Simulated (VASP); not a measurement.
# Lattice of ZrRe2 across functionals and dispersion corrections, part 3 of 4

Which functional gives the lattice of ZrRe2 as experiment finds it, and is a dearer one worth its cost? The start is a cell from a database of measured crystal structures.

VASP 6.6.1, plane waves and PAW; the level of theory is named at each step.

So far. Step 2 (Relaxation with LDA): It ends with a largest force of 0.005 eV/Å and a pressure of 0.02 GPa. The volume lies -1.8 % from that of the database's start, which holds the thermal and zero-point expansion of its experiment. The conventional cell has a = 5.224 and c = 8.562 Å. Step 3 (Relaxation with PBEsol): It ends at 17.05 Å³/atom, -0.7 % from the start, with -0.04 GPa left. The conventional cell has a = 5.244 and c = 8.591 Å.

## Step 4: Relaxation with r2SCAN

This step: r2SCAN; plane waves and PAW (Zr_sv, Re) (VASP 6.6.1).

r2SCAN adds the kinetic-energy density, costs more than a GGA and is run with LASPH.

INCAR reads:

```
SYSTEM = ZrRe2
PREC = Accurate
ENCUT = 520
EDIFF = 1E-06
NELM = 100
ISMEAR = -1
SIGMA = 0.05
LREAL = .FALSE.
ALGO = Normal
METAGGA = R2SCAN
LASPH = .TRUE.
NBANDS = 64
LORBIT = 11
LWAVE = .FALSE.
LCHARG = .FALSE.
KPAR = 8
IBRION = 2
NSW = 60
ISIF = 3
EDIFFG = -0.01
```

POSCAR reads:

```
ZrRe2
1.0
    5.2610000000      0.0000000000      0.0000000000
   -2.6305000000      4.5561596493      0.0000000000
    0.0000000000      0.0000000000      8.5930000000
Zr Re
4 8
Direct
    0.3333333333      0.6666666667      0.0580000000
    0.6666666667      0.3333333333      0.5580000000
    0.3333333333      0.6666666667      0.4420000000
    0.6666666667      0.3333333333      0.9420000000
    0.8330000000      0.6660000000      0.2500000000
    0.1670000000      0.8330000000      0.7500000000
    0.3340000000      0.1670000000      0.2500000000
    0.1670000000      0.3340000000      0.7500000000
    0.8330000000      0.1670000000      0.2500000000
    0.6660000000      0.8330000000      0.7500000000
    0.0000000000      0.0000000000      0.0000000000
    0.0000000000      0.0000000000      0.5000000000
```

KPOINTS reads:

```
Automatic mesh
0
Gamma
5 5 3
0 0 0
```

The projector-augmented-wave data sets are Zr_sv and Re (PBE family, release 64).

Started as:

```
> mpirun -np 8 vasp_std
```

The program printed:

```text
[banner, memory and clock lines left out]
running    8 mpi-ranks, on    1 nodes
[...]
[... a notice as in an earlier step ...]

 [... a notice as in an earlier step ...]

 LDA part: xc-table for (None), standard interpolation
 POSCAR, INCAR and KPOINTS ok, starting setup
[...]
entering main loop
       N       E                     dE             d eps       ncg     rms          rms(c)
DAV:   1     0.178856227793E+04    0.17886E+04   -0.38248E+04  1976   0.200E+03
DAV:   2    -0.160008785027E+03   -0.19486E+04   -0.18609E+04  2288   0.168E+03
DAV:   3    -0.467436754022E+03   -0.30743E+03   -0.28813E+03  2512   0.853E+02
DAV:   4    -0.526413750217E+03   -0.58977E+02   -0.55773E+02  2424   0.300E+02
[...]
DAV:  19    -0.515552491408E+03   -0.23170E-05   -0.60913E-06  1344   0.310E-02    0.641E-03
DAV:  20    -0.515552492999E+03   -0.15912E-05   -0.24767E-06  1288   0.191E-02    0.897E-03
DAV:  21    -0.515552493084E+03   -0.84766E-07   -0.12586E-06  1216   0.244E-02
   1 F= -.51555249E+03 E0= -.51550858E+03  d E =-.515552E+03
[... from here on, the cycles between the ionic steps are left out ...]
   2 F= -.51543821E+03 E0= -.51539271E+03  d E =0.114287E+00
   3 F= -.51573136E+03 E0= -.51568921E+03  d E =-.178868E+00
   4 F= -.51566210E+03 E0= -.51562115E+03  d E =0.692614E-01
   5 F= -.51576935E+03 E0= -.51572835E+03  d E =-.379894E-01
   6 F= -.51578039E+03 E0= -.51574045E+03  d E =-.110383E-01
   7 F= -.51578786E+03 E0= -.51575045E+03  d E =-.185091E-01
   8 F= -.51578504E+03 E0= -.51574850E+03  d E =0.281880E-02
   9 F= -.51579004E+03 E0= -.51575298E+03  d E =-.217874E-02
  10 F= -.51579056E+03 E0= -.51575374E+03  d E =-.517572E-03
  11 F= -.51579066E+03 E0= -.51575378E+03  d E =-.625318E-03
  12 F= -.51579070E+03 E0= -.51575386E+03  d E =-.400582E-04
 trial-energy change:   -0.000040  1 .order   -0.000035   -0.000048   -0.000022
 step:   0.9396(harm=  1.3105)  dis= 0.00070  next Energy=  -515.790708 (dE=-0.439E-04)
 reached required accuracy - stopping structural energy minimisation
```

Wall time 28 min (8 MPI ranks of AMD EPYC 7R43, shared host); peak memory 3.4 GiB; 3.7 h of CPU time.

OUTCAR, selected parts (step 4):

```text
  Total       -0.0194491     -0.0194491      0.0384814     -0.0000000     -0.0000000      0.0000000
  in kB       -0.1498803     -0.1498803      0.2965478     -0.0000000     -0.0000000      0.0000000
  external PRESSURE =      -0.0010709 kB  Pullay stress =       0.0000000 kB

 POSITION                                       TOTAL-FORCE (eV/Angst)
 -----------------------------------------------------------------------------------
     -0.00000      3.04337      0.54757         0.000000      0.000000      0.005081
      2.63564      1.52168      4.86748         0.000000      0.000000      0.005081
     -0.00000      3.04337      3.77235         0.000000      0.000000     -0.005081
      2.63564      1.52168      8.09226         0.000000      0.000000     -0.005081
      2.63564      2.99712      2.15996         0.000000      0.003220     -0.000000
     -1.27777      3.78109      6.47987        -0.002789      0.001610     -0.000000
      1.35787      0.78397      2.15996        -0.002789     -0.001610     -0.000000
     -0.00000      1.56793      6.47987         0.000000     -0.003220     -0.000000
      3.91340      0.78397      2.15996         0.002789     -0.001610     -0.000000
      1.27777      3.78109      6.47987         0.002789      0.001610     -0.000000
      5.27127     -0.00000      0.00000         0.000000      0.000000     -0.000000
      5.27127     -0.00000      4.31991         0.000000      0.000000     -0.000000
 -----------------------------------------------------------------------------------
    total drift:                               -0.000000     -0.000000      0.000000

  FREE ENERGIE OF THE ION-ELECTRON SYSTEM (eV)
  ---------------------------------------------------
  free  energy   TOTEN  =      -515.7907038941 eV

  energy  without entropy=     -515.7170218946  energy(sigma->0) =     -515.75386289

[... 2 parts as in an earlier step ...]

[... 2 further parts left out ...]
[key lines of the parts left out:]
E-fermi :   8.5872
```

Step by step:

| step | energy less that of the first step (eV) | largest force (eV/Å) | pressure (GPa) | volume (Å³) |
| --- | --- | --- | --- | --- |
| 1 | 0.0000 | 1.4611 | 3.08 | 205.97 |
| 2 | 0.1143 | 0.9150 | -8.98 | 215.94 |
| 3 | -0.1789 | 0.3551 | -2.86 | 210.18 |
| 4 | -0.1096 | 0.8830 | 5.28 | 204.21 |
| 5 | -0.2169 | 0.2754 | 0.03 | 207.88 |
| 6 | -0.2279 | 0.1894 | 0.27 | 207.69 |
| 7 | -0.2354 | 0.0990 | 0.65 | 207.40 |
| 8 | -0.2325 | 0.0207 | -1.48 | 209.08 |
| 9 | -0.2375 | 0.0602 | -0.20 | 208.07 |
| 10 | -0.2381 | 0.0447 | 0.05 | 207.88 |
| 11 | -0.2382 | 0.0117 | -0.01 | 207.94 |
| 12 | -0.2382 | 0.0051 | 0.00 | 207.91 |

| conventional cell, symmetrised | before | after | change |
| --- | --- | --- | --- |
| a (Å) | 5.261 | 5.271 | +0.2 % |
| b (Å) | 5.261 | 5.271 | +0.2 % |
| c (Å) | 8.593 | 8.640 | +0.5 % |
| volume (Å³/atom) | 17.16 | 17.33 | +0.9 % |

The atoms that moved most (Å, as changes of fractional coordinates times the final cell):

| atom | dx | dy | dz | length |
| --- | --- | --- | --- | --- |
| Zr3 | 0.000 | 0.000 | -0.046 | 0.046 |
| Zr1 | 0.000 | 0.000 | 0.046 | 0.046 |
| Zr2 | 0.000 | 0.000 | 0.046 | 0.046 |
| Zr4 | 0.000 | 0.000 | -0.046 | 0.046 |
| Re5 | 0.000 | -0.043 | 0.000 | 0.043 |
| Re8 | 0.000 | 0.043 | 0.000 | 0.043 |
| Re9 | -0.037 | 0.022 | 0.000 | 0.043 |
| Re6 | 0.037 | -0.022 | 0.000 | 0.043 |

The relaxed structure:

```
Zr Re
1.0
     5.27127    0.00000    0.00000
    -2.63564    4.56505    0.00000
     0.00000    0.00000    8.63983
Zr Re
4 8
Direct
  0.33333 0.66667 0.06338
  0.66667 0.33333 0.56338
  0.33333 0.66667 0.43662
  0.66667 0.33333 0.93662
  0.82827 0.65654 0.25000
  0.17173 0.82827 0.75000
  0.34346 0.17173 0.25000
  0.17173 0.34346 0.75000
  0.82827 0.17173 0.25000
  0.65654 0.82827 0.75000
  0.00000 0.00000 0.00000
  0.00000 0.00000 0.50000
```

It ends at 17.33 Å³/atom, +0.9 % from the start, with 0.00 GPa left. The conventional cell has a = 5.271 and c = 8.640 Å.

## Step 5: Relaxation with r2SCAN + rVV10

This step: r2SCAN with rVV10; plane waves and PAW (Zr_sv, Re) (VASP 6.6.1).

LUSE_VDW switches on a nonlocal correlation term for dispersion.

INCAR, as its differences from that of step 4:

```diff
@@ -10,2 +10,6 @@
 METAGGA = R2SCAN
+LUSE_VDW = .TRUE.
+IVDW_NL = 2
+BPARAM = 11.95
+CPARAM = 0.0093
 LASPH = .TRUE.
```

POSCAR is that of step 4.

KPOINTS is that of step 4.

Started as:

```
> mpirun -np 8 vasp_std
```

The program printed:

```text
[banner, memory and clock lines left out]
running    8 mpi-ranks, on    1 nodes
[...]
[... a notice as in an earlier step ...]

|                                                                             |
|               ----> ADVICE to this user running VASP <----                  |
|                                                                             |
|     You have switched on vdW-DFT.                                           |
|     This routine was written and supplied by Jiri Klimes. We recommend      |
|     that you carefully read and cite the following publications:            |
|       J. Klimes, D.R. Bowler, A. Michelides                                 |
|          J. Phys.: Cond Matt. 22 022201 (2010)                              |
|       J. Klimes, D.R. Bowler, A. Michelides                                 |
|          Phys. Rev. B. 83, 195131 (2011)                                    |
|     and references therein.                                                 |
|                                                                             |

 [... a notice as in an earlier step ...]

 LDA part: xc-table for (None), standard interpolation
 POSCAR, INCAR and KPOINTS ok, starting setup
[...]
entering main loop
       N       E                     dE             d eps       ncg     rms          rms(c)
Total rVV10 correction in eV:      2.0408707   141.1329147
Total rVV10 correction in eV:      2.0408707   141.1329147
Total rVV10 correction in eV:      2.0408707   141.1329147
Total rVV10 correction in eV:      2.0408707   141.1329147
Total rVV10 correction in eV:      2.0408707   141.1329147
Total rVV10 correction in eV:      2.0408707   141.1329147
Total rVV10 correction in eV:      2.0408707   141.1329147
Total rVV10 correction in eV:      2.0408707   141.1329147
DAV:   1     0.178782489673E+04    0.17878E+04   -0.38254E+04  1976   0.200E+03
DAV:   2    -0.159621019093E+03   -0.19474E+04   -0.18604E+04  2296   0.168E+03
DAV:   3    -0.466258185548E+03   -0.30664E+03   -0.28716E+03  2520   0.850E+02
DAV:   4    -0.525530894990E+03   -0.59273E+02   -0.55865E+02  2408   0.301E+02
DAV:   5    -0.539164876501E+03   -0.13634E+02   -0.13242E+02  2344   0.147E+02    0.804E+01
Total rVV10 correction in eV:      1.8810255   141.1329147
Total rVV10 correction in eV:      1.8810255   141.1329147
Total rVV10 correction in eV:      1.8810255   141.1329147
Total rVV10 correction in eV:      1.8810255   141.1329147
Total rVV10 correction in eV:      1.8810255   141.1329147
Total rVV10 correction in eV:      1.8810255   141.1329147
Total rVV10 correction in eV:      1.8810255   141.1329147
Total rVV10 correction in eV:      1.8810255   141.1329147
DAV:   6    -0.513862068910E+03    0.25303E+02   -0.44712E+01  2352   0.632E+01    0.320E+01
[...]
Total rVV10 correction in eV:      1.7615949   141.1329145
Total rVV10 correction in eV:      1.7615949   141.1329145
Total rVV10 correction in eV:      1.7615949   141.1329145
Total rVV10 correction in eV:      1.7615949   141.1329145
Total rVV10 correction in eV:      1.7615949   141.1329145
Total rVV10 correction in eV:      1.7615949   141.1329145
Total rVV10 correction in eV:      1.7615949   141.1329145
Total rVV10 correction in eV:      1.7615949   141.1329145
DAV:  20    -0.513789421009E+03   -0.24442E-05   -0.25623E-06  1264   0.196E-02    0.171E-02
Total rVV10 correction in eV:      1.7616049   141.1329145
Total rVV10 correction in eV:      1.7616049   141.1329145
Total rVV10 correction in eV:      1.7616049   141.1329145
Total rVV10 correction in eV:      1.7616049   141.1329145
Total rVV10 correction in eV:      1.7616049   141.1329145
Total rVV10 correction in eV:      1.7616049   141.1329145
Total rVV10 correction in eV:      1.7616049   141.1329145
Total rVV10 correction in eV:      1.7616049   141.1329145
DAV:  21    -0.513789422445E+03   -0.14354E-05   -0.15659E-06  1216   0.250E-02    0.251E-03
Total rVV10 correction in eV:      1.7616060   141.1329145
Total rVV10 correction in eV:      1.7616060   141.1329145
Total rVV10 correction in eV:      1.7616060   141.1329145
Total rVV10 correction in eV:      1.7616060   141.1329145
Total rVV10 correction in eV:      1.7616060   141.1329145
Total rVV10 correction in eV:      1.7616060   141.1329145
Total rVV10 correction in eV:      1.7616060   141.1329145
Total rVV10 correction in eV:      1.7616060   141.1329145
DAV:  22    -0.513789422778E+03   -0.33346E-06   -0.10273E-06  1104   0.179E-02
Total rVV10 correction in eV:      1.7616076   141.1329145
Total rVV10 correction in eV:      1.7616076   141.1329145
Total rVV10 correction in eV:      1.7616076   141.1329145
Total rVV10 correction in eV:      1.7616076   141.1329145
Total rVV10 correction in eV:      1.7616076   141.1329145
Total rVV10 correction in eV:      1.7616076   141.1329145
Total rVV10 correction in eV:      1.7616076   141.1329145
Total rVV10 correction in eV:      1.7616076   141.1329145
Total rVV10 correction in eV:      1.7616073   141.1329145
Total rVV10 correction in eV:      1.7616073   141.1329145
Total rVV10 correction in eV:      1.7616073   141.1329145
Total rVV10 correction in eV:      1.7616073   141.1329145
Total rVV10 correction in eV:      1.7616073   141.1329145
Total rVV10 correction in eV:      1.7616073   141.1329145
Total rVV10 correction in eV:      1.7616073   141.1329145
Total rVV10 correction in eV:      1.7616073   141.1329145
   1 F= -.51378942E+03 E0= -.51374548E+03  d E =-.513789E+03
[... from here on, the cycles between the ionic steps are left out ...]
   2 F= -.51379198E+03 E0= -.51374751E+03  d E =-.255331E-02
   3 F= -.51397249E+03 E0= -.51393088E+03  d E =-.183070E+00
   4 F= -.51389305E+03 E0= -.51385310E+03  d E =0.794465E-01
   5 F= -.51399656E+03 E0= -.51395585E+03  d E =-.240645E-01
   6 F= -.51400840E+03 E0= -.51396886E+03  d E =-.118402E-01
   7 F= -.51401515E+03 E0= -.51397935E+03  d E =-.185971E-01
   8 F= -.51401598E+03 E0= -.51397910E+03  d E =-.194199E-01
[...]
hard stop encountered!  aborting job ...
[...]
|     The electronic self-consistency was not achieved in the given           |
[...]
soft stop encountered!  aborting job ...
   9 F= -.51401213E+03 E0= -.51397590E+03  d E =-.724663E-01
 deleting file STOPCAR
```

The job ended after 40 min (8 MPI ranks; peak memory 6.1 GiB).

The run was stopped at its time limit, by a STOPCAR file.

By then 8 ionic steps had been finished.

More ranks or a longer limit would be the way on, or going on from the last geometry.

## Step 6: Relaxation with PBEsol + D3(BJ)

This step: PBEsol with D3(BJ); plane waves and PAW (Zr_sv, Re) (VASP 6.6.1).

A dispersion term adds the long-range attraction that semilocal functionals lack. D3 with Becke-Johnson damping keeps a finite attraction at short range.

INCAR, as its differences from that of step 5:

```diff
@@ -9,9 +9,6 @@
 ALGO = Normal
-METAGGA = R2SCAN
-LUSE_VDW = .TRUE.
-IVDW_NL = 2
-BPARAM = 11.95
-CPARAM = 0.0093
+GGA = PS
+IVDW = 12
+NBANDS = 64
 LASPH = .TRUE.
-NBANDS = 64
 LORBIT = 11
```

POSCAR is that of step 5.

KPOINTS is that of step 5.

Started as:

```
> mpirun -np 8 vasp_std
```

The program printed:

```text
[... set-up lines as in an earlier step ...]
 entering main loop
       N       E                     dE             d eps       ncg     rms          rms(c)
[... 20 cycles as in an earlier step ...]
   1 F= -.15518711E+03 E0= -.15513707E+03  d E =-.155187E+03
[... from here on, the cycles between the ionic steps are left out ...]
   2 F= -.15384296E+03 E0= -.15379861E+03  d E =0.134414E+01
   3 F= -.15545275E+03 E0= -.15540681E+03  d E =-.265642E+00
   4 F= -.15545321E+03 E0= -.15540739E+03  d E =-.266098E+00
   5 F= -.15543814E+03 E0= -.15539123E+03  d E =0.150707E-01
   6 F= -.15551905E+03 E0= -.15547377E+03  d E =-.658446E-01
   7 F= -.15552495E+03 E0= -.15547999E+03  d E =-.589759E-02
   8 F= -.15552548E+03 E0= -.15548042E+03  d E =-.643417E-02
   9 F= -.15553180E+03 E0= -.15548744E+03  d E =-.631154E-02
  10 F= -.15553602E+03 E0= -.15549286E+03  d E =-.105377E-01
  11 F= -.15553630E+03 E0= -.15549355E+03  d E =-.108197E-01
  12 F= -.15553819E+03 E0= -.15549580E+03  d E =-.188450E-02
  13 F= -.15553835E+03 E0= -.15549609E+03  d E =-.204509E-02
  14 F= -.15553835E+03 E0= -.15549611E+03  d E =-.204629E-02
  15 F= -.15553836E+03 E0= -.15549610E+03  d E =-.134232E-04
 trial-energy change:   -0.000013  1 .order   -0.000020   -0.000038   -0.000002
 step:   0.4710(harm=  0.4710)  dis= 0.00010  next Energy=  -155.538370 (dE=-0.199E-04)
 reached required accuracy - stopping structural energy minimisation
```

It took 9.6 min on 8 MPI ranks; peak memory 3.4 GiB; 76 min of CPU time.

Parts of OUTCAR (step 6):

```text
 Edisp (eV)   -7.99937

 Edisp (eV)   -7.99678

  Total      -0.06281    -0.06281     0.02440    -0.00000     0.00000    -0.00000
  in kB      -0.50307    -0.50307     0.19546    -0.00000     0.00000    -0.00000
  external pressure =       -0.27 kB  Pullay stress =        0.00 kB

 POSITION                                       TOTAL-FORCE (eV/Angst)
 -----------------------------------------------------------------------------------
     -0.00000      3.00533      0.53689         0.000000      0.000000      0.001557
      2.60270      1.50267      4.79928         0.000000      0.000000      0.001557
     -0.00000      3.00533      3.72551         0.000000     -0.000000     -0.001557
      2.60270      1.50267      7.98790         0.000000     -0.000000     -0.001557
      2.60270      2.96219      2.13120         0.000000      0.000899     -0.000000
     -1.26398      3.73509      6.39359        -0.000778      0.000449     -0.000000
      1.33871      0.77291      2.13120        -0.000778     -0.000449      0.000000
     -0.00000      1.54581      6.39359         0.000000     -0.000899      0.000000
      3.86668      0.77291      2.13120         0.000778     -0.000449      0.000000
      1.26398      3.73509      6.39359         0.000778      0.000449     -0.000000
     -0.00000      0.00000      8.52478         0.000000      0.000000     -0.000000
     -0.00000      0.00000      4.26239         0.000000     -0.000000     -0.000000
 -----------------------------------------------------------------------------------
    total drift:                               -0.000000     -0.000000      0.000000

  FREE ENERGIE OF THE ION-ELECTRON SYSTEM (eV)
  ---------------------------------------------------
  free  energy   TOTEN  =      -155.5383639824 eV

  energy  without entropy=     -155.4538393497  energy(sigma->0) =     -155.49610167

[... 2 parts as in an earlier step ...]

[... 2 further parts left out ...]
[key lines of the parts left out:]
E-fermi :   8.9416
```

Dispersion corrections of this kind ignore metallic screening and tend to overbind metals.

It ends at 16.67 Å³/atom, -2.9 % from the start, with -0.03 GPa left. The conventional cell has a = 5.205 and c = 8.525 Å. Against plain PBEsol, the dispersion term moves a by -0.7 % and c by -0.8 %.

(Continued in part 4 of 4.)

[Lines on the potential files, build, host, timing and source positions are cut from VASP's logs without a mark.]

[Logs are printed without paths, hosts, clocks, repeated set-up lines and the standing remarks that a program may print on its own settings, such as how far it seeks lower states.]

[Hosts, paths, dates, database ids (printed as entryN), source tags and the programs' standing remarks are cut or masked in the printed files.]

[A measured line is paired with the nearest computed mode of its activity, which favours agreement.]

[In band tables of VASP the shares of atoms and orbitals are scaled to a sum of 1 inside the atoms' spheres.]
